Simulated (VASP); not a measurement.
# MnAs: structure and properties in VASP, part 12 of 12

Aim: relax MnAs with PBE + D3(BJ) + U, compute its properties on that cell and hold them against experiment. The start is a cell from a database of measured crystal structures.

VASP 6.6.1, plane waves and PAW; the level of theory is named at each step.

Still holding for the runs below: The magnetic order is the lowest of the few collinear ones that converged above; longer or canted patterns were not tried. The k-mesh is coarse for a metal. A U on the itinerant d states of such a compound is hard to justify; it moves the bands at the Fermi level and favours large moments.

So far, moment of the cell, from the last line of the log (μB): step 2 (magnetic order: ferromagnetic) 7.70; step 8 (full relaxation (PBE + D3(BJ) + U)) 7.99; step 9 (second relaxation) 7.99; step 12 (total and projected DOS (PBE + D3(BJ) + U)) 7.98; step 13 (independent-particle dielectric function (PBE + D3(BJ) + U)) 7.94. The relaxed cell has a = 3.762, c = 5.972 Å (conventional setting).

The database entry behind the starting cell differs from later determinations by our own check (0.1 to 0.3 % short, probably kX units), so it need not match the best structure at ambient conditions.

## (14) Electric field gradients (PBE + D3(BJ) + U)

Level of this step: PBE with D3(BJ), DFT+U (Mn d 3 eV), spin-polarised from a ferromagnetic start; plane waves and PAW (Mn_pv, As) (VASP).

Field gradients probe how far the charge around each nucleus departs from cubic symmetry; LASPH keeps the non-spherical terms inside the spheres.

File INCAR:

```
SYSTEM = MnAs
PREC = Accurate
ENCUT = 400
EDIFF = 1E-07
NELM = 100
ISMEAR = 0
SIGMA = 0.05
LREAL = .FALSE.
ALGO = Normal
GGA = PE
IVDW = 12
NBANDS = 31
ISPIN = 2
MAGMOM = 4.131 4.131 -0.197 -0.197
LDAU = .TRUE.
LDAUTYPE = 2
LDAUL = 2 -1
LDAUU = 3 0
LDAUJ = 0 0
LDAUPRINT = 1
LASPH = .TRUE.
LMAXMIX = 4
LORBIT = 11
LWAVE = .FALSE.
LCHARG = .FALSE.
KPAR = 8
LEFG = .TRUE.
```

File POSCAR:

```
MnAs
1.0
    3.7616646200      0.0000000000      0.0000000000
   -1.8808323100      3.2576971214      0.0000000000
    0.0000000000      0.0000000000      5.9717972768
Mn As
2 2
Direct
    0.0000000000      0.0000000000      0.0000000000
    0.0000000000      0.0000000000      0.5000000000
    0.3333333333      0.6666666667      0.2500000000
    0.6666666667      0.3333333333      0.7500000000
```

File KPOINTS:

```
Automatic mesh
0
Gamma
6 6 4
0 0 0
```

PAW data sets: Mn_pv and As (PBE family, release 64).

Command:

```sh
> mpirun -np 8 vasp_std
```

Output:

```text
[... set-up lines as in an earlier step ...]
 entering main loop
       N       E                     dE             d eps       ncg     rms          rms(c)
DAV:   1     0.298919305235E+03    0.29892E+03   -0.16845E+04  2884   0.101E+03
DAV:   2    -0.909963497810E+01   -0.30802E+03   -0.29206E+03  2716   0.318E+02
DAV:   3    -0.255794476904E+02   -0.16480E+02   -0.16205E+02  3089   0.823E+01
DAV:   4    -0.258256254135E+02   -0.24618E+00   -0.24575E+00  2800   0.100E+01
DAV:   5    -0.258289179277E+02   -0.32925E-02   -0.32924E-02  3054   0.125E+00    0.152E+01
DAV:   6    -0.255499315822E+02    0.27899E+00   -0.18712E+01  2807   0.470E+01    0.193E+01
DAV:   7    -0.248122759127E+02    0.73766E+00   -0.41051E+00  2828   0.221E+01    0.734E+00
DAV:   8    -0.248804002633E+02   -0.68124E-01   -0.27110E-01  3005   0.389E+00    0.424E+00
DAV:   9    -0.248559965626E+02    0.24404E-01   -0.68431E-02  2823   0.219E+00    0.156E+00
DAV:  10    -0.248806194947E+02   -0.24623E-01   -0.22644E-02  2846   0.145E+00    0.344E-01
DAV:  11    -0.248818236065E+02   -0.12041E-02   -0.30364E-03  2942   0.362E-01    0.117E-01
DAV:  12    -0.248819434123E+02   -0.11981E-03   -0.32816E-04  2800   0.127E-01    0.630E-02
DAV:  13    -0.248819864249E+02   -0.43013E-04   -0.80760E-05  3018   0.577E-02    0.420E-02
DAV:  14    -0.248819971985E+02   -0.10774E-04   -0.13400E-05  2856   0.288E-02    0.234E-02
DAV:  16    -0.248819994603E+02    0.55927E-06   -0.19206E-06  2828   0.656E-03    0.262E-03
DAV:  17    -0.248819996177E+02   -0.15745E-06   -0.11284E-07  1985   0.266E-03    0.100E-03
DAV:  18    -0.248819996113E+02    0.64174E-08   -0.18746E-08  1456   0.899E-04
ion   1
     0.0000000     0.0000000    -0.0000000     0.5142204    -0.0000000     0.0000000
     0.0000442     0.0000000    -0.0000000     0.5142204    -0.0000000     0.0000000
     0.0000608     0.0000000    -0.0000000     0.5142204    -0.0000000     0.0000000
     0.0000838     0.0000000    -0.0000000     0.5142204    -0.0000000     0.0000000
     0.0001154     0.0000000    -0.0000000     0.5142204    -0.0000000     0.0000000

     0.0000000     0.0000000    -0.0000000     8.6721457    -0.0000000     0.0000001
     0.0000442     0.0000000    -0.0000000     8.6720336    -0.0000000     0.0000001
     0.0000608     0.0000000    -0.0000000     8.6719673    -0.0000000     0.0000001
     0.0000838     0.0000000    -0.0000000     8.6718577    -0.0000000     0.0000001
     0.0001154     0.0000000    -0.0000000     8.6716777    -0.0000000     0.0000001

ion   2
     0.0000000     0.0000000     0.0000000     0.5142204     0.0000000     0.0000000
     0.0000442     0.0000000     0.0000000     0.5142204     0.0000000     0.0000000
     0.0000608     0.0000000     0.0000000     0.5142204     0.0000000     0.0000000
     0.0000838     0.0000000     0.0000000     0.5142204     0.0000000     0.0000000
     0.0001154     0.0000000     0.0000000     0.5142204     0.0000000     0.0000000

     0.0000000     0.0000000     0.0000000     8.6721457     0.0000000     0.0000001
     0.0000442     0.0000000     0.0000000     8.6720336     0.0000000     0.0000001
     0.0000608     0.0000000     0.0000000     8.6719673     0.0000000     0.0000001
     0.0000838     0.0000000     0.0000000     8.6718577     0.0000000     0.0000001
     0.0001154     0.0000000     0.0000000     8.6716777     0.0000000     0.0000001

ion   3
     0.0000000     0.0000000     0.0000000    -0.0088908     0.0000000     0.0000000
     0.0000490     0.0000000     0.0000000    -0.0088908     0.0000000     0.0000000
     0.0000675     0.0000000     0.0000000    -0.0088908     0.0000000     0.0000000
     0.0000929     0.0000000     0.0000000    -0.0088908     0.0000000     0.0000000
     0.0001280     0.0000000     0.0000000    -0.0088908     0.0000000     0.0000000

     0.0000000     0.0000000     0.0000000     0.7724231     0.0000000     0.0000000
     0.0000490     0.0000000     0.0000000     0.7723794     0.0000000     0.0000000
     0.0000675     0.0000000     0.0000000     0.7723554     0.0000000     0.0000000
     0.0000929     0.0000000     0.0000000     0.7723167     0.0000000     0.0000000
     0.0001280     0.0000000     0.0000000     0.7722548     0.0000000     0.0000000

ion   4
     0.0000000     0.0000000    -0.0000000    -0.0088908     0.0000000     0.0000000
     0.0000490     0.0000000    -0.0000000    -0.0088908     0.0000000     0.0000000
     0.0000675     0.0000000    -0.0000000    -0.0088908     0.0000000     0.0000000
     0.0000929     0.0000000    -0.0000000    -0.0088908     0.0000000     0.0000000
     0.0001280     0.0000000    -0.0000000    -0.0088908     0.0000000     0.0000000

     0.0000000     0.0000000    -0.0000000     0.7724231     0.0000000     0.0000000
     0.0000490     0.0000000    -0.0000000     0.7723794     0.0000000     0.0000000
     0.0000675     0.0000000    -0.0000000     0.7723554     0.0000000     0.0000000
     0.0000929     0.0000000    -0.0000000     0.7723167     0.0000000     0.0000000
     0.0001280     0.0000000    -0.0000000     0.7722548     0.0000000     0.0000000

   1 F= -.26254944E+02 E0= -.26254323E+02  d E =-.124331E-02  mag=     7.9928
```

Elapsed: 15 s, on 8 MPI ranks of AMD EPYC 7R43, shared host; peak memory 1.8 GiB.

OUTCAR, selected parts (step 14):

```text
   NELECT =      36.0000    total number of electrons

atom =   1  type =  1  l = 2

 onsite density matrix

spin component  1

  0.9044 -0.0000 -0.0000  0.0214 -0.0000
 -0.0000  0.8861 -0.0000 -0.0000  0.0214
 -0.0000 -0.0000  0.9205 -0.0000 -0.0000
  0.0214 -0.0000 -0.0000  0.8861  0.0000
 -0.0000  0.0214 -0.0000  0.0000  0.9044

spin component  2

  0.0763  0.0000 -0.0000 -0.0639  0.0000
  0.0000  0.1190  0.0000  0.0000 -0.0639
 -0.0000  0.0000  0.0528 -0.0000 -0.0000
 -0.0639  0.0000 -0.0000  0.1190 -0.0000
  0.0000 -0.0639 -0.0000 -0.0000  0.0763

 occupancies and eigenvectors

  o =  0.0302  v =  0.0000  0.0000  0.0000  0.0000  0.0000 -0.0000  0.5843  0.0000 -0.0000  0.8115      0.0000  0.0000  0.0000  0.0000  0.0000  0.0000  0.0000  0.0000  0.0000  0.0000
  o =  0.0302  v =  0.0000  0.0000  0.0000  0.0000  0.0000 -0.8115 -0.0000 -0.0000 -0.5843 -0.0000      0.0000  0.0000  0.0000  0.0000  0.0000  0.0000  0.0000  0.0000  0.0000  0.0000
  o =  0.0528  v =  0.0000  0.0000  0.0000  0.0000  0.0000 -0.0000 -0.0000  1.0000 -0.0000 -0.0000      0.0000  0.0000  0.0000  0.0000  0.0000  0.0000  0.0000  0.0000  0.0000  0.0000
  o =  0.1651  v =  0.0000  0.0000  0.0000  0.0000  0.0000  0.0000  0.8115  0.0000 -0.0000 -0.5843      0.0000  0.0000  0.0000  0.0000  0.0000  0.0000  0.0000  0.0000  0.0000  0.0000
  o =  0.1651  v =  0.0000  0.0000  0.0000  0.0000  0.0000 -0.5843  0.0000  0.0000  0.8115 -0.0000      0.0000  0.0000  0.0000  0.0000  0.0000  0.0000  0.0000  0.0000  0.0000  0.0000
  o =  0.8720  v = -0.0000  0.8346 -0.0000  0.0000 -0.5509  0.0000  0.0000  0.0000  0.0000  0.0000      0.0000  0.0000  0.0000  0.0000  0.0000  0.0000  0.0000  0.0000  0.0000  0.0000
  o =  0.8720  v = -0.5509 -0.0000  0.0000  0.8346  0.0000  0.0000  0.0000  0.0000  0.0000  0.0000      0.0000  0.0000  0.0000  0.0000  0.0000  0.0000  0.0000  0.0000  0.0000  0.0000
  o =  0.9185  v = -0.0000 -0.5509 -0.0000 -0.0000 -0.8346  0.0000  0.0000  0.0000  0.0000  0.0000      0.0000  0.0000  0.0000  0.0000  0.0000  0.0000  0.0000  0.0000  0.0000  0.0000
  o =  0.9185  v =  0.8346 -0.0000 -0.0000  0.5509 -0.0000  0.0000  0.0000  0.0000  0.0000  0.0000      0.0000  0.0000  0.0000  0.0000  0.0000  0.0000  0.0000  0.0000  0.0000  0.0000
  o =  0.9205  v =  0.0000  0.0000 -1.0000  0.0000  0.0000  0.0000  0.0000  0.0000  0.0000  0.0000      0.0000  0.0000  0.0000  0.0000  0.0000  0.0000  0.0000  0.0000  0.0000  0.0000

atom =   2  type =  1  l = 2

 onsite density matrix

spin component  1

  0.9044 -0.0000 -0.0000 -0.0214 -0.0000
 -0.0000  0.8861  0.0000 -0.0000 -0.0214
 -0.0000  0.0000  0.9205 -0.0000 -0.0000
 -0.0214 -0.0000 -0.0000  0.8861  0.0000
 -0.0000 -0.0214 -0.0000  0.0000  0.9044

spin component  2

  0.0763  0.0000 -0.0000  0.0639  0.0000
  0.0000  0.1190 -0.0000  0.0000  0.0639
 -0.0000 -0.0000  0.0528 -0.0000 -0.0000
  0.0639  0.0000 -0.0000  0.1190 -0.0000
  0.0000  0.0639 -0.0000 -0.0000  0.0763

 occupancies and eigenvectors

  o =  0.0302  v =  0.0000  0.0000  0.0000  0.0000  0.0000 -0.0001 -0.5843  0.0000  0.0001  0.8115      0.0000  0.0000  0.0000  0.0000  0.0000  0.0000  0.0000  0.0000  0.0000  0.0000
  o =  0.0302  v =  0.0000  0.0000  0.0000  0.0000  0.0000 -0.8115  0.0001 -0.0000  0.5843 -0.0001      0.0000  0.0000  0.0000  0.0000  0.0000  0.0000  0.0000  0.0000  0.0000  0.0000
  o =  0.0528  v =  0.0000  0.0000  0.0000  0.0000  0.0000 -0.0000  0.0000  1.0000  0.0000 -0.0000      0.0000  0.0000  0.0000  0.0000  0.0000  0.0000  0.0000  0.0000  0.0000  0.0000
  o =  0.1651  v =  0.0000  0.0000  0.0000  0.0000  0.0000  0.0000 -0.8115  0.0000  0.0000 -0.5843      0.0000  0.0000  0.0000  0.0000  0.0000  0.0000  0.0000  0.0000  0.0000  0.0000
  o =  0.1651  v =  0.0000  0.0000  0.0000  0.0000  0.0000 -0.5843 -0.0000  0.0000 -0.8115 -0.0000      0.0000  0.0000  0.0000  0.0000  0.0000  0.0000  0.0000  0.0000  0.0000  0.0000
  o =  0.8720  v = -0.0000 -0.8346 -0.0000 -0.0000 -0.5509  0.0000  0.0000  0.0000  0.0000  0.0000      0.0000  0.0000  0.0000  0.0000  0.0000  0.0000  0.0000  0.0000  0.0000  0.0000
  o =  0.8720  v = -0.5509  0.0000  0.0000 -0.8346  0.0000  0.0000  0.0000  0.0000  0.0000  0.0000      0.0000  0.0000  0.0000  0.0000  0.0000  0.0000  0.0000  0.0000  0.0000  0.0000
  o =  0.9185  v = -0.0000  0.5509 -0.0000  0.0000 -0.8346  0.0000  0.0000  0.0000  0.0000  0.0000      0.0000  0.0000  0.0000  0.0000  0.0000  0.0000  0.0000  0.0000  0.0000  0.0000
  o =  0.9185  v =  0.8346  0.0000 -0.0000 -0.5509 -0.0000  0.0000  0.0000  0.0000  0.0000  0.0000      0.0000  0.0000  0.0000  0.0000  0.0000  0.0000  0.0000  0.0000  0.0000  0.0000
  o =  0.9205  v =  0.0000 -0.0000 -1.0000 -0.0000  0.0000  0.0000  0.0000  0.0000  0.0000  0.0000      0.0000  0.0000  0.0000  0.0000  0.0000  0.0000  0.0000  0.0000  0.0000  0.0000

 E-fermi :   6.2657

 spin component 1
 k-point     1 :       0.0000    0.0000    0.0000
  band No.  band energies     occupation
    ...
     15       1.8322      1.00000
     16       1.8322      1.00000
     17       2.4067      1.00000
     18       2.4067      1.00000
     19       3.4920      1.00000
     20       6.8471      0.00000
     21       6.8471      0.00000
     22       7.3851      0.00000
     23       8.2967      0.00000
     24       8.2967      0.00000
    ...

 k-point     2 :       0.1667   -0.0000    0.0000
  band No.  band energies     occupation
    ...
     17       2.3138      1.00000
     18       2.3986      1.00000
     19       3.4705      1.00000
     20       4.8951      1.00000
     21       6.1153      0.99999
     22       6.6831      0.00000
     23       7.5824      0.00000
     24       8.3803      0.00000
     25      11.0053      0.00000
     26      11.7951      0.00000
    ...

 Edisp (eV)   -1.37294

  Total      -0.00202    -0.00202    -0.01496     0.00000     0.00000     0.00000
  in kB      -0.04416    -0.04416    -0.32752     0.00000     0.00000     0.00000
  external pressure =       -0.14 kB  Pullay stress =        0.00 kB

 POSITION                                       TOTAL-FORCE (eV/Angst)
 -----------------------------------------------------------------------------------
      0.00000      0.00000      0.00000         0.000000      0.000000      0.000000
      0.00000      0.00000      2.98590         0.000000      0.000000      0.000000
     -0.00000      2.17180      1.49295        -0.000000      0.000000     -0.000000
      1.88083      1.08590      4.47885         0.000000     -0.000000      0.000000
 -----------------------------------------------------------------------------------
    total drift:                               -0.000000      0.000000     -0.000000

  FREE ENERGIE OF THE ION-ELECTRON SYSTEM (eV)
  ---------------------------------------------------
  free  energy   TOTEN  =       -26.2549442877 eV

  energy  without entropy=      -26.2537009728  energy(sigma->0) =      -26.25432263

 Electric field gradients after diagonalization (V/A^2)
 (convention: |V_zz| > |V_xx| > |V_yy|)
----------------------------------------------------------------------
 ion       V_xx      V_yy      V_zz     asymmetry (V_yy - V_xx)/ V_zz
----------------------------------------------------------------------
   1       5.377     5.367   -10.744       0.001
   2       5.377     5.367   -10.744       0.001
   3       0.512     0.511    -1.023       0.001
   4       0.512     0.511    -1.023       0.001
----------------------------------------------------------------------

[... 11 parts as in an earlier step ...]

[... 12 further parts left out ...]
```

Numbers from this step:

```yaml
scf_cycles: 18
bands: 31
irreducible_k_points: 21
free_energy_toten: -26.25 eV
energy_at_zero_smearing: -26.25 eV
fermi_energy: 6.266 eV
pressure: -0.01386 GPa
moment_of_the_cell_from_the_last_line_of_the_log: 7.993 μB
```

Electric field gradients, by row:

```csv
atom,Vxx (V/Å²),Vyy (V/Å²),Vzz (V/Å²),asymmetry
Mn1,5.377,5.367,-10.74,0.001
Mn2,5.377,5.367,-10.74,0.001
As3,0.512,0.511,-1.023,0.001
As4,0.512,0.511,-1.023,0.001
```

The largest gradient, -10.74 V/Å², sits on Mn1 and like sites; times the quadrupole moment of a nucleus that has one, it gives the coupling that NMR and NQR see.

## (15) Summary of results

| Item | Value |
| --- | --- |
| relaxed volume | 18.30 Å³/atom |
| relaxed conventional cell a, b, c | 3.762, 3.762, 5.972 Å; angles 90.0, 90.0, 120.0° |
| space group after relaxing, within 0.02 Å | P6_3/mmc (No. 194) |
| moment of the cell (9×9×5 mesh) | 7.98 μB |
| largest site moment (9×9×5 mesh) | 4.13 μB on Mn1 |
| band gap | none, a metal |
| DOS at the Fermi level | 0.977 states/eV/cell |
| largest field gradient Vzz | -10.74 V/Å² on Mn1 |

What this shows: With PBE + D3(BJ) + U, MnAs relaxes to 18.30 Å³/atom in space group P6_3/mmc, comes out as a metal and keeps moments of up to 4.13 μB (9×9×5 mesh). Against the listed cell the volume lies +7.9 % (a +1.4 %, c +4.9 %). Of 5 collinear starts at PBE + D3(BJ) + U, the lowest ends ferromagnetic. Bands along the symmetry lines (PBE + D3(BJ) + U), spin up: Of the bands kept, 5 cross the Fermi level on this path. Bands along the symmetry lines (PBE + D3(BJ) + U), spin down: Of the bands kept, 4 cross the Fermi level on this path. Spin-orbit coupling is left out; it would split some degenerate bands. The k-sampling is coarse for a metal, so the Fermi level, moments, pressures and the shape of the cell carry errors. Only a few collinear orders were tried, on the cell as listed. In such a metal, moments, volume and the states at the Fermi level hinge on the chosen U. No search among competing phases was made, and a listed structure need not be the one stable at ambient conditions. All values are for a static lattice at zero temperature.

Computed beside measured:

| quantity | measured | PBE with D3(BJ), DFT+U |
| --- | --- | --- |
| lattice constant a (Å) | 3.72132 | 3.762 (+1.1 %) |
| lattice constant c (Å) | 5.70548 | 5.972 (+4.7 %) |
| moment of Mn (spin moment of the cell, by atom) (μB) | 3.4 | 3.99 (+17.3 %) |

Measured values from pmc:11337163 (2024) and arxiv:2408.07781 (2024).

**Verdict.** The lattice constant a is off by +1.1 %. The lattice constant c is off by +4.7 %. The moment of Mn is off by +17.3 %. For lattice constants the calculation has a static lattice, without zero-point motion or thermal expansion (measured at up to 298 K).

[Lines on the potential files, build, host, timing and source positions are cut from VASP's logs without a mark.]

[Logs are printed without paths, hosts, clocks, repeated set-up lines and the standing remarks that a program may print on its own settings, such as how far it seeks lower states.]

[Hosts, paths, dates, database ids (printed as entryN), source tags and the programs' standing remarks are cut or masked in the printed files.]

[A measured line is paired with the nearest computed mode of its activity, which favours agreement.]

[In band tables of VASP the shares of atoms and orbitals are scaled to a sum of 1 inside the atoms' spheres.]
